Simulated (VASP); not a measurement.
# SnS2: lattice, stiffness and zone-centre modes, part 2 of 2

What lattice, stiffness and vibrations does SnS2 have at one level of theory? The starting structure is a computed structure from the Materials Project. All runs use PBEsol.

VASP 6.6.1.

So far. Step 3 (Elastic constants): The elastic tensor has C11 = 122.2, C12 = 31.1, C44 = 5.7 GPa, among others; its Hill averages are a bulk modulus of 25.1 and a shear modulus of 17.5 GPa. Step 4 (Modes of the relaxed cell): The zone-centre modes at 23.259 Å³ an atom are A2u 339.4, A1g 304.4, Eu 203.2, Eg 200.2 cm⁻¹.

**5. Modes at 0.97 of that volume**

Level of this step: PBEsol; plane waves and PAW (Sn_d, S) (VASP).

Shape and positions were first relaxed at this volume, in a run that isn't shown.

Contents of INCAR:

```
SYSTEM = SnS2
PREC = Accurate
ENCUT = 500
EDIFF = 1E-08
NELM = 100
ISMEAR = 0
SIGMA = 0.03
LREAL = .FALSE.
ALGO = Normal
GGA = PS
NBANDS = 19
LORBIT = 11
LWAVE = .FALSE.
LCHARG = .FALSE.
KPAR = 4
IBRION = 8
LEPSILON = .TRUE.
LPEAD = .TRUE.
ISIF = 2
```

Contents of POSCAR:

```
SnS2
1.0
    3.6467349660      0.0000000000      0.0000000000
   -1.8233674830      3.1581651216      0.0000000000
    0.0000000000      0.0000000000      5.8767478313
Sn S
1 2
Direct
    0.0000000000      0.0000000000      0.0000000000
    0.6666666667      0.3333333333      0.7493597552
    0.3333333333      0.6666666667      0.2506402448
```

Contents of KPOINTS:

```
Automatic mesh
0
Gamma
14 14 8
0 0 0
```

Potentials, in the order of the species: Sn_d and S (PBE family, release 64).

Launch:

```
$ mpirun -np 4 vasp_std
```

The program printed:

```text
[... set-up lines as in an earlier step ...]
 entering main loop
       N       E                     dE             d eps       ncg     rms          rms(c)
DAV:   1     0.204505597384E+03    0.20451E+03   -0.12280E+04  6515   0.159E+03
DAV:   2     0.903950488582E+01   -0.19547E+03   -0.18916E+03  6862   0.398E+02
DAV:   3    -0.138430804752E+02   -0.22883E+02   -0.22324E+02  7765   0.119E+02
DAV:   4    -0.147000428178E+02   -0.85696E+00   -0.85491E+00  7993   0.239E+01
[...]
DAV:  12    -0.142652821696E+02   -0.15194E-05   -0.22412E-06  8245   0.111E-02    0.125E-02
DAV:  13    -0.142652831211E+02   -0.95150E-06   -0.15451E-06  7032   0.850E-03    0.262E-03
DAV:  14    -0.142652831203E+02    0.82264E-09   -0.70581E-08  8339   0.178E-03
   1 F= -.14265283E+02 E0= -.14265283E+02  d E =-.234843E-12
 Linear response reoptimize wavefunctions to high precision
DAV:   1    -0.142652831197E+02    0.56343E-09   -0.17850E-08  7311   0.921E-04
DAV:   2    -0.142652831199E+02   -0.19645E-09   -0.17602E-09  5247   0.245E-04
[...]
RMM:  13    -0.102577137284E+00   -0.80302E-09    0.11559E-08 52643   0.104E-05    0.275E-07
 first order change of Fermi-energy   0.36532E-05
 force on displaced ion       2 direction 1 :  -4.075   0.000   0.000
 Born effective charge ion    2 direction 1 :  -2.448  -0.000  -0.000
 Linear response progress:
  Degree of freedom:   4/  4
       N       E                     dE             d eps       ncg     rms          rms(c)
RMM:   1    -0.125393830525E+00   -0.12539E+00    0.54198E-03 14594   0.200E+00
RMM:   2    -0.122366153036E+00    0.30277E-02   -0.28881E-03 11625   0.328E-01    0.176E-01
RMM:   3    -0.122260443525E+00    0.10571E-03   -0.35833E-04 12388   0.106E-01    0.731E-02
RMM:   4    -0.122301136932E+00   -0.40693E-04   -0.67588E-05 12678   0.502E-02    0.307E-02
[...]
RMM:  11    -0.122346656165E+00   -0.31016E-07   -0.26112E-07 12857   0.439E-05    0.883E-06
RMM:  12    -0.122346677143E+00   -0.20978E-07   -0.64084E-08 13229   0.220E-05    0.342E-06
RMM:  13    -0.122346678015E+00   -0.87247E-09   -0.21514E-08 13431   0.134E-05    0.138E-06
 first order change of Fermi-energy  -0.36476E+00
 force on displaced ion       2 direction 3 :  -0.000   0.000  -9.925
 Born effective charge ion    2 direction 3 :   0.000   0.000  -0.948
 Born effective charges drift removed
 Linear response finished
```

The job ended after 12 min (4 MPI ranks of Intel Xeon 6975P-C (Granite Rapids), shared host; peak memory 8.3 GiB).

From OUTCAR (step 5):

```text
  Total        0.1637034      0.1637034      0.2169687     -0.0000000      0.0000000     -0.0000000
  in kB        3.8751830      3.8751830      5.1360776     -0.0000000      0.0000000     -0.0000000
  external PRESSURE =       4.2954812 kB  Pullay stress =       0.0000000 kB

 POSITION                                       TOTAL-FORCE (eV/Angst)
 -----------------------------------------------------------------------------------
      0.00000      0.00000      0.00000         0.000000      0.000000      0.000000
      1.82337      1.05272      4.40380        -0.000000      0.000000     -0.005445
     -0.00000      2.10544      1.47295         0.000000     -0.000000      0.005445
 -----------------------------------------------------------------------------------
    total drift:                                0.000000     -0.000000     -0.000000

 MACROSCOPIC STATIC DIELECTRIC TENSOR (including local field effects in DFT)
 ------------------------------------------------------
           8.675749    -0.000000     0.000000
          -0.000000     8.675749     0.000000
           0.000000     0.000000     6.481014
 ------------------------------------------------------

 MACROSCOPIC STATIC DIELECTRIC TENSOR IONIC CONTRIBUTION
 ------------------------------------------------------
           9.978523     0.000000     0.000000
           0.000000     9.978523    -0.000000
           0.000000    -0.000000     0.545149
 ------------------------------------------------------

[... 1 part as in an earlier step ...]

[... 1 further part left out ...]
```

The zone-centre modes at 22.561 Å³ an atom are A2u 338.5, A1g 306.4, Eu 204.6, Eg 205.0 cm⁻¹.

**6. Modes at 1.03 of that volume**

Shape and positions were first relaxed at this volume, in a run that isn't shown.

INCAR is that of step 5.

Contents of POSCAR:

```
SnS2
1.0
    3.6553309706      0.0000000000      0.0000000000
   -1.8276654853      3.1656094798      0.0000000000
    0.0000000000      0.0000000000      6.2109428969
Sn S
1 2
Direct
    0.0000000000      0.0000000000      0.0000000000
    0.6666666667      0.3333333333      0.7629401098
    0.3333333333      0.6666666667      0.2370598902
```

KPOINTS is that of step 5.

Launch:

```
$ mpirun -np 4 vasp_std
```

The program printed:

```text
[... set-up lines as in an earlier step ...]
 entering main loop
       N       E                     dE             d eps       ncg     rms          rms(c)
DAV:   1     0.204803953636E+03    0.20480E+03   -0.12220E+04  6499   0.156E+03
DAV:   2     0.938860395454E+01   -0.19542E+03   -0.18858E+03  6850   0.388E+02
DAV:   3    -0.138648003283E+02   -0.23253E+02   -0.22773E+02  7882   0.119E+02
DAV:   4    -0.147082204027E+02   -0.84342E+00   -0.84173E+00  7892   0.238E+01
[...]
DAV:  12    -0.142676216300E+02   -0.16662E-05   -0.23601E-06  8393   0.113E-02    0.128E-02
DAV:  13    -0.142676230300E+02   -0.13999E-05   -0.22610E-06  7080   0.946E-03    0.295E-03
DAV:  14    -0.142676230284E+02    0.15275E-08   -0.99032E-08  8521   0.205E-03
   1 F= -.14267623E+02 E0= -.14267623E+02  d E =-.932541E-21
 Linear response reoptimize wavefunctions to high precision
DAV:   1    -0.142676230377E+02   -0.92309E-08   -0.28230E-08  7341   0.109E-03
DAV:   2    -0.142676230380E+02   -0.29831E-09   -0.30054E-09  7179   0.307E-04
[...]
RMM:  13    -0.102664483831E+00   -0.98206E-09    0.36653E-10 53622   0.159E-05    0.228E-07
 first order change of Fermi-energy   0.10535E-04
 force on displaced ion       2 direction 1 :  -3.856   0.000   0.000
 Born effective charge ion    2 direction 1 :  -2.434  -0.000  -0.000
 Linear response progress:
  Degree of freedom:   4/  4
       N       E                     dE             d eps       ncg     rms          rms(c)
RMM:   1    -0.126635653710E+00   -0.12664E+00    0.40315E-03 14644   0.199E+00
RMM:   2    -0.123624723156E+00    0.30109E-02   -0.28284E-03 11651   0.324E-01    0.178E-01
RMM:   3    -0.123495056139E+00    0.12967E-03   -0.34941E-04 12416   0.106E-01    0.737E-02
RMM:   4    -0.123522194818E+00   -0.27139E-04   -0.68954E-05 12761   0.509E-02    0.318E-02
[...]
RMM:  11    -0.123558553196E+00   -0.27258E-07   -0.24468E-07 13250   0.679E-05    0.151E-05
RMM:  12    -0.123558584058E+00   -0.30862E-07   -0.74866E-08 13299   0.313E-05    0.280E-06
RMM:  13    -0.123558588608E+00   -0.45505E-08    0.20626E-08 13598   0.198E-05    0.110E-06
 first order change of Fermi-energy   0.11322E+01
 force on displaced ion       2 direction 3 :  -0.000   0.000  -9.849
 Born effective charge ion    2 direction 3 :   0.000  -0.000  -0.780
 Born effective charges drift removed
 Linear response finished
```

It took 11 min on 4 MPI ranks; peak memory 8.7 GiB; 42 min of CPU time.

Parts of OUTCAR (step 6):

```text
  Total       -0.1506684     -0.1506684     -0.0944818      0.0000000      0.0000000      0.0000000
  in kB       -3.3588542     -3.3588542     -2.1062855      0.0000000      0.0000000      0.0000000
  external PRESSURE =      -2.9413313 kB  Pullay stress =       0.0000000 kB

 POSITION                                       TOTAL-FORCE (eV/Angst)
 -----------------------------------------------------------------------------------
      0.00000      0.00000      0.00000         0.000000      0.000000      0.000000
      1.82767      1.05520      4.73858        -0.000000     -0.000000     -0.007691
     -0.00000      2.11041      1.47237         0.000000      0.000000      0.007691
 -----------------------------------------------------------------------------------
    total drift:                               -0.000000      0.000000     -0.000000

 MACROSCOPIC STATIC DIELECTRIC TENSOR (including local field effects in DFT)
 ------------------------------------------------------
           8.060490    -0.000000     0.000000
           0.000000     8.060490     0.000000
           0.000000     0.000000     4.956486
 ------------------------------------------------------

 MACROSCOPIC STATIC DIELECTRIC TENSOR IONIC CONTRIBUTION
 ------------------------------------------------------
           9.485735     0.000000    -0.000000
           0.000000     9.485735    -0.000000
          -0.000000    -0.000000     0.344181
 ------------------------------------------------------

[... 1 part as in an earlier step ...]

[... 1 further part left out ...]
```

The zone-centre modes at 23.956 Å³ an atom are A2u 340.1, A1g 303.1, Eu 202.6, Eg 197.0 cm⁻¹.

**7. All runs side by side**

```
                         run  volume (Å³/atom)    A2u    A1g     Eu     Eg  core minutes
                  relaxation            23.259      -      -      -      -         0.573
           elastic constants            23.259      -      -      -      -          31.0
   modes of the relaxed cell            23.259  339.4  304.4  203.2  200.2          45.2
modes at 0.97 of that volume            22.561  338.5  306.4  204.6  205.0          47.3
modes at 1.03 of that volume            23.956  340.1  303.1  202.6  197.0          42.0
```

Modes are in cm⁻¹, degenerate ones as one, matched by symmetry and order. A number in brackets counts the listed modes of one symmetry from the lowest. The symmetry labels come from an automatic analysis and can be wrong where levels nearly coincide. Core minutes are wall time times ranks of the run shown, on a shared host.

**8. What came out**

| Item | Value |
| --- | --- |
| relaxed volume | 23.26 Å³/atom |
| bulk modulus from two volumes | 12.9 GPa |
| Hill shear modulus | 17.5 GPa |
| mode A2u | 339.4 cm⁻¹ |
| mode A1g | 304.4 cm⁻¹ |
| mode Eu | 203.2 cm⁻¹ |
| mode Eg | 200.2 cm⁻¹ |
| Grüneisen parameter of A2u | -0.08 |
| Grüneisen parameter of A1g | 0.18 |

**Reading.** At the PBEsol level SnS2 relaxes to 23.26 Å³ an atom. The bulk modulus is 12.9 GPa from the pressures at two volumes and 25.1 GPa as the Hill average of the elastic tensor; in a crystal this anisotropic the average lies above the modulus under even pressure, since it is the mean of an upper and a lower bound. The mode Grüneisen parameters, from the cells at 0.97 and 1.03 of the volume, run from -0.08 (A2u) to 0.18 (A1g). Levels that come within 1 cm⁻¹ of another or under 2 cm⁻¹, or whose frequency doesn't run one way with the volume, are left out of this. The pressures at 0.97 and 1.03 of the volume give 12.1 GPa, so the bulk modulus is known only roughly. The bonds form layers, and no dispersion term is on, so the spacing, the stiffness across it and any mode in which layers move against each other are unreliable. The dielectric constants and Born charges in the logs aren't compared here; at a small gap they can be far off, and in a run without a gap they mean nothing. The frequencies are harmonic, and the splitting of polar modes by their long-range field is left out. All values are for a static lattice. Further runs on this material are not shown.

[Lines on the potential files, build, host, timing and source positions are cut from VASP's logs without a mark.]

[Logs are printed without paths, hosts, clocks, repeated set-up lines and the standing remarks that a program may print on its own settings, such as how far it seeks lower states.]

[Hosts, paths, dates, database ids (printed as entryN), source tags and the programs' standing remarks are cut or masked in the printed files.]
